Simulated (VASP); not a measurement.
# Si (P6/mmm) in VASP: notebook

The runs below take Si through single point, with PBE.

Program: VASP 6.6.1. These are calculated values, not measurements. Logs are shortened: lines on timing, memory, paths and dates and some standing lists are left out, and cuts for length are marked.

## Step 1: The cell of the first run

Symmetry: P6/mmm, No. 191, hexagonal system. Conventional cell: a = 2.490 Å, b = 2.490 Å, c = 2.343 Å, α = 90.00°, β = 90.00°, γ = 120.00°. Si (site symmetry 6/mmm) has 8 Si at 2.34 to 2.49 Å as nearest neighbours.

This isn't the form of Si at room conditions, which is diamond.

## Step 2: Single point, PBE (strain -0.050 along x and y, -0.050 along z, atoms carried along)

File INCAR:

```
ALGO     = Normal         # electronic algorithm
EDIFF    = 1E-6           # SCF threshold, eV
ENCUT    = 520            # plane-wave cutoff, eV
GGA      = PE             # functional
ISIF     = 2              # what is computed and relaxed
ISMEAR   = 0              # smearing method
LASPH    = True           # aspherical terms in the spheres
LCHARG   = False          # write CHGCAR
LREAL    = False          # projectors in reciprocal space
LWAVE    = False          # write WAVECAR
NBANDS   = 8              # bands
NELM     = 100            # most SCF steps
PREC     = Accurate       # precision mode
SIGMA    = 0.15           # smearing width, eV
```

File KPOINTS:

```
k-points
0
Gamma
  24 24 20
```

File POSCAR:

```
Si
1.0
    2.4895156742      0.0000000000      0.0000000000
   -1.2447578371      2.1559838169      0.0000000000
    0.0000000000      0.0000000000      2.3430366705
Si
1
Direct
    0.0000000000      0.0000000000      0.0000000000
```

Potentials or basis: VASP PAW PBE potentials, release 64 (Si).

On the command line:

```
> cat potpaw_PBE.64/Si/POTCAR > POTCAR
> mpirun -np 1 vasp_std > vasp.out
```

OUTCAR:

```text
EDIFF = 1E-6
   ENCUT = 520
   GGA = PE
   ISIF = 2
   ISMEAR = 0
   LASPH = True
   LREAL = False
   NELM = 100
   PREC = Accurate

 ion  position               nearest neighbor table
   1  0.000  0.000  0.000-

  LATTYP: Found a hexagonal cell.
 ALAT       =     2.4895156742
 C/A-ratio  =     0.9411616463

  Lattice vectors:

 A1 = (   2.4895156742,   0.0000000000,   0.0000000000)
 A2 = (  -1.2447578371,   2.1559838169,   0.0000000000)
 A3 = (   0.0000000000,   0.0000000000,   2.3430366705)

Analysis of symmetry for initial positions (statically):
=====================================================================
 Subroutine PRICEL returns:
 Original cell was already a primitive cell.

 Routine SETGRP: Setting up the symmetry group for a
 hexagonal supercell.

 Subroutine GETGRP returns: Found 24 space group operations
 (whereof 24 operations were pure point group operations)
 out of a pool of 24 trial point group operations.

The static configuration has the point symmetry D_6h.

Analysis of symmetry for dynamics (positions and initial velocities):
=====================================================================
 Subroutine PRICEL returns:
 Original cell was already a primitive cell.

 Routine SETGRP: Setting up the symmetry group for a
 hexagonal supercell.

 Subroutine GETGRP returns: Found 24 space group operations
 (whereof 24 operations were pure point group operations)
 out of a pool of 24 trial point group operations.

The dynamic configuration has the point symmetry D_6h.

 Subroutine INISYM returns: Found 24 space group operations
 (whereof 24 operations are pure point group operations),
 and found     1 'primitive' translations

----------------------------------------------------------------------------------------

                                     Primitive cell

  volume of cell :      12.5759

  direct lattice vectors                    reciprocal lattice vectors
     2.489515674  0.000000000  0.000000000     0.401684557  0.231912687  0.000000000
    -1.244757837  2.155983817  0.000000000     0.000000000  0.463825374  0.000000000
     0.000000000  0.000000000  2.343036671     0.000000000  0.000000000  0.426796564

  length of vectors
     2.489515674  2.489515674  2.343036671     0.463825374  0.463825374  0.426796564

  position of ions in fractional coordinates (direct lattice)
     0.000000000  0.000000000  0.000000000

  ion indices of the primitive-cell ions
   primitive index   ion index
                 1           1

----------------------------------------------------------------------------------------

 KPOINTS: k-points

Automatic generation of k-mesh.
 Grid dimensions read from file:
 generate k-points for:   24   24   20

 Generating k-lattice:

  Cartesian coordinates                     Fractional coordinates (reciprocal lattice)
     0.016736857  0.009663029  0.000000000     0.041666667  0.000000000  0.000000000
     0.000000000  0.019326057  0.000000000     0.000000000  0.041666667  0.000000000
     0.000000000  0.000000000  0.021339828     0.000000000  0.000000000  0.050000000

  Length of vectors
     0.019326057  0.019326057  0.021339828

  Shift w.r.t. Gamma in fractional coordinates (k-lattice)
     0.000000000  0.000000000  0.000000000

 Subroutine IBZKPT returns following result:
 ===========================================

 Found    671 irreducible k-points:

 Following reciprocal coordinates:
            Coordinates               Weight
  0.000000  0.000000  0.000000      1.000000
  0.041667 -0.000000  0.000000      6.000000
  0.083333  0.000000  0.000000      6.000000
  0.125000 -0.000000  0.000000      6.000000
  0.166667 -0.000000  0.000000      6.000000
  0.208333 -0.000000  0.000000      6.000000
[... 16 lines left out ...]
  0.416667  0.041667  0.000000     12.000000
  0.458333  0.041667  0.000000     12.000000
 [... further k-points ...]
   k-points           NKPTS =    671   k-points in BZ     NKDIM =    671   number of bands    NBANDS=      8
   number of dos      NEDOS =    301   number of ions     NIONS =      1
   total plane-waves  NPLWV =   7200
   dimension x,y,z NGX =    20 NGY =   20 NGZ =   18
   dimension x,y,z NGXF=    40 NGYF=   40 NGZF=   36
   ions per type =               1
   NGX,Y,Z   is equivalent  to a cutoff of  13.36, 13.36, 12.77 a.u.
   NGXF,Y,Z  is equivalent  to a cutoff of  26.71, 26.71, 25.54 a.u.
 SYSTEM =  unknown system
   PREC   = accura    normal or accurate (medium, high low for compatibility)
   ISTART =      0    job   : 0-new  1-cont  2-samecut
   ICHARG =      2    charge: 1-file 2-atom 10-const
   ISPIN  =      1    spin polarized calculation?
   LNONCOLLINEAR =      F non collinear calculations
   LSORBIT =      F    spin-orbit coupling
   LASPH  =      T    aspherical Exc in radial PAW
   ENCUT  =  520.0 eV  38.22 Ry    6.18 a.u.   4.63  4.63  4.36*2*pi/ulx,y,z
   NELM   =    100;   NELMIN=  2; NELMDL= -5     # of ELM steps
   EDIFF  = 0.1E-05   stopping-criterion for ELM
   LREAL  =      F    real-space projection
   EDIFFG = 0.1E-04   stopping-criterion for IOM
   NSW    =      0    number of steps for IOM
   IBRION =     -1    ionic relax: 0-MD 1-quasi-New 2-CG
   NFREE  =      0    steps in history (QN), initial steepest desc. (CG)
   ISIF   =      2    stress and relaxation
   ISYM   =      2    0-nonsym 1-usesym 2-fastsym
   POTIM  = 0.5000    time-step for ionic-motion
   TEBEG  =    0.0;   TEEND  =   0.0 temperature during run
   PSTRESS=    0.0 pullay stress
   NELECT =       4.0000    total number of electrons
   NUPDOWN=      -1.0000    fix difference up-down
   EMIN   =  10.00;   EMAX   =-10.00  energy-range for DOS
   EFERMI =   0.00;   METHOD = LEGACY
   ISMEAR =     0;   SIGMA  =   0.15  broadening in eV -4-tet -1-fermi 0-gaus
   EFERMI_NEDOS =   21; number of points for ismear=-14 and -15
   IALGO  =     38    algorithm
   IMIX   =      4    mixing-type and parameters
     AMIX     =   0.40;   BMIX     =  1.00
     AMIX_MAG =   1.60;   BMIX_MAG =  1.00
  volume/ion in A,a.u.               =      12.58        84.87
  Fermi-wavevector in a.u.,A,eV,Ry     =   1.117502  2.111773 16.991104  1.248811
  Thomas-Fermi vector in A             =   2.254125
   LORBIT       =      0    0 simple, 1 ext, 2 COOP (PROOUT), +10 PAW based schemes
   GGA     = PE    functional components
   LHFCALC =     F    Hartree Fock is set to
   AEXX    =    0.0000 exact exchange contribution
   IVDW    =     0    specifies the selected vdW correction
   LEPSILON=     F    determine dielectric tensor
   LRPA    =     F    only Hartree local field effects (RPA)
 non-spin polarized calculation
 Gauss-broadening in eV      SIGMA  =   0.15
  energy-cutoff  :      520.00
  volume of cell :       12.58
 maximum number of plane-waves:       357
 NGX is ok and might be reduce to    20
   NGX =  9   NGY =  9   NGZ =  9

 number of electron       4.0000000 magnetization

 Free energy of the ion-electron system (eV)
  ---------------------------------------------------
  ext. energy  EPLUGINS =         0.00000000
  ---------------------------------------------------
  free energy    TOTEN  =        -4.92304770 eV

  energy without entropy =       -4.91884450  energy(sigma->0) =       -4.92094610

 E-fermi :  11.8412     XC(G=0): -11.7038

 val. band max:       11.8240745538   @ k =   0.4167   0.1667   0.0500
 cond. band min:      11.8513852775   @ k =   0.1667   0.1250   0.2500
 fundamental gap:      0.0273107237
 Fermi energy:        11.8412497567

 k-point     1 :       0.0000    0.0000    0.0000
  band No.  band energies     occupation
      1      -3.7748      2.00000
      2      19.4154      0.00000
      3      20.9679      0.00000
      4      23.9817      0.00000
      5      23.9817      0.00000
      6      24.7269      0.00000
      7      24.7269      0.00000
      8      30.4474      0.00000

 k-point     2 :       0.0417   -0.0000    0.0000
  band No.  band energies     occupation
      1      -3.7207      2.00000
      2      19.2951      0.00000
      3      21.0129      0.00000
      4      23.0722      0.00000
      5      23.2359      0.00000
      6      25.1380      0.00000
      7      25.5652      0.00000
      8      31.0794      0.00000

 k-point     3 :       0.0833    0.0000    0.0000
  band No.  band energies     occupation
      1      -3.5581      2.00000
      2      18.8331      0.00000
      3      21.1476      0.00000
      4      21.7873      0.00000
      5      22.3015      0.00000
      6      25.3845      0.00000
      7      26.7765      0.00000
      8      32.6080      0.00000

 k-point     4 :       0.1250   -0.0000    0.0000
  band No.  band energies     occupation
      1      -3.2876      2.00000
      2      17.8054      0.00000
      3      20.8486      0.00000
      4      21.3722      0.00000
      5      21.4402      0.00000
      6      25.4962      0.00000
      7      28.0978      0.00000
      8      34.3314      0.00000

 k-point     5 :       0.1667   -0.0000    0.0000
  band No.  band energies     occupation
      1      -2.9096      2.00000
      2      16.2956      0.00000
      3      20.3040      0.00000
      4      20.6666      0.00000
      5      21.6866      0.00000
      6      25.6393      0.00000
      7      29.5119      0.00000
      8      35.5444      0.00000
[... 177 lines left out ...]
 k-point    22 :       0.3750    0.0417    0.0000
  band No.  band energies     occupation
      1       1.0895      2.00000
      2       7.3043      2.00000
      3      16.6992      0.00000
      4      20.0330      0.00000
      5      25.0286      0.00000
      6      28.8438      0.00000
      7      30.4086      0.00000
      8      34.6694      0.00000

 k-point    23 :       0.4167    0.0417    0.0000
  band No.  band energies     occupation
      1       2.1399      2.00000
      2       5.8781      2.00000
      3      16.5216      0.00000
      4      19.8967      0.00000
      5      25.8918      0.00000
      6      29.2301      0.00000
      7      29.7938      0.00000
      8      33.5051      0.00000

 k-point    24 :       0.4583    0.0417    0.0000
  band No.  band energies     occupation
      1       3.2832      2.00000
      2       4.5463      2.00000
      3      16.4325      0.00000
      4      19.8271      0.00000
      5      26.7449      0.00000
      6      28.2177      0.00000
      7      30.7172      0.00000
      8      32.4533      0.00000

 [... further k-points ...]
[... 5 lines left out ...]
  --------------------------------------------------------------------------------------
  -------------------------------------------------------------------------------------
  Total        2.2116827      2.2116827      2.5151264      0.0000000      0.0000000      0.0000000
  in kB      281.7694828    281.7694828    320.4283673      0.0000000      0.0000000      0.0000000
  external PRESSURE =     294.6557776 kB  Pullay stress =       0.0000000 kB

 VOLUME and BASIS-vectors are now :
 -----------------------------------------------------------------------------
  energy-cutoff  :      520.00
  volume of cell :       12.58
      direct lattice vectors                 reciprocal lattice vectors
     2.489515674  0.000000000  0.000000000     0.401684557  0.231912687  0.000000000
    -1.244757837  2.155983817  0.000000000     0.000000000  0.463825374  0.000000000
     0.000000000  0.000000000  2.343036671     0.000000000  0.000000000  0.426796564

 POSITION                                       TOTAL-FORCE (eV/Angst)
 -----------------------------------------------------------------------------------
      0.00000      0.00000      0.00000        -0.000000      0.000000      0.000000
 -----------------------------------------------------------------------------------
    total drift:                               -0.000000     -0.000000      0.000000

  FREE ENERGIE OF THE ION-ELECTRON SYSTEM (eV)
  ---------------------------------------------------
  free  energy   TOTEN  =        -4.9230477012 eV

  energy  without entropy=       -4.9188445035  energy(sigma->0) =       -4.92094610
```

Wall time 29 s (1 thread of Intel Xeon 6975P-C (Granite Rapids), shared host); peak memory 0.16 GiB.

What came out:

- Free energy: -4.9230 eV
- Pressure: 29.5 GPa
- Band gap on the k mesh: none (metal or under the smearing width)

Caveat: so large a pressure means that the cell lies far from this level's equilibrium, or that cutoff or potentials fall short.

## Step 3: Single point, PBE (strain -0.050 along x and y, -0.025 along z, atoms carried along)

File INCAR:

```
ALGO = Normal ; EDIFF = 1E-6
ENCUT = 520 ; GGA = PE
ISIF = 2 ; ISMEAR = 0
LASPH = T ; LCHARG = F
LREAL = F ; LWAVE = F
NBANDS = 8 ; NELM = 80
PREC = Accurate ; SIGMA = 0.15
```

KPOINTS is that of step 2.

POSCAR: that of step 2 with these lines changed.

```diff
@@ -4,3 +4,3 @@
    -1.2447578371      2.1559838169      0.0000000000
-    0.0000000000      0.0000000000      2.3430366705
+    0.0000000000      0.0000000000      2.4046955302
 Si
```

Potentials or basis: VASP PAW PBE potentials, release 64 (Si).

On the command line:

```
> cat potpaw_PBE.64/Si/POTCAR > POTCAR
> mpirun -np 1 vasp_std > vasp.out
```

Run time: 26 s. Hardware: 1 thread of Intel Xeon 6975P-C (Granite Rapids), shared host; peak memory 0.16 GiB.

The run converged. Its results:

```
Free energy            : -4.9744 eV
Pressure               : 23.5 GPa
Band gap on the k mesh : none (metal or under the smearing width)
```

Stress tensor (GPa, compression positive):
```
26.23  0.00  0.00
 0.00 26.23  0.00
 0.00  0.00 17.99
```

Levels at points of the mesh, in eV from the Fermi level:
| k point | band 1 | band 2 | band 3 | band 4 | band 5 | band 6 | band 7 |
| --- | --- | --- | --- | --- | --- | --- | --- |
| (0.00, 0.00, 0.00) | -15.36 | 7.26 | 8.05 | 12.40 | 12.40 | 13.09 | 13.09 |
| (0.50, 0.00, 0.00) | -7.80 | -7.65 | 6.15 | 6.82 | 14.01 | 15.20 | 18.59 |
| (0.00, 0.00, 0.50) | -10.14 | -8.20 | 15.88 | 15.88 | 16.46 | 16.46 | 18.02 |
| (0.50, 0.00, 0.50) | -3.54 | -2.18 | -1.66 | 0.87 | 10.16 | 13.29 | 13.78 |

Caveat: so large a pressure means that the cell lies far from this level's equilibrium, or that cutoff or potentials fall short.
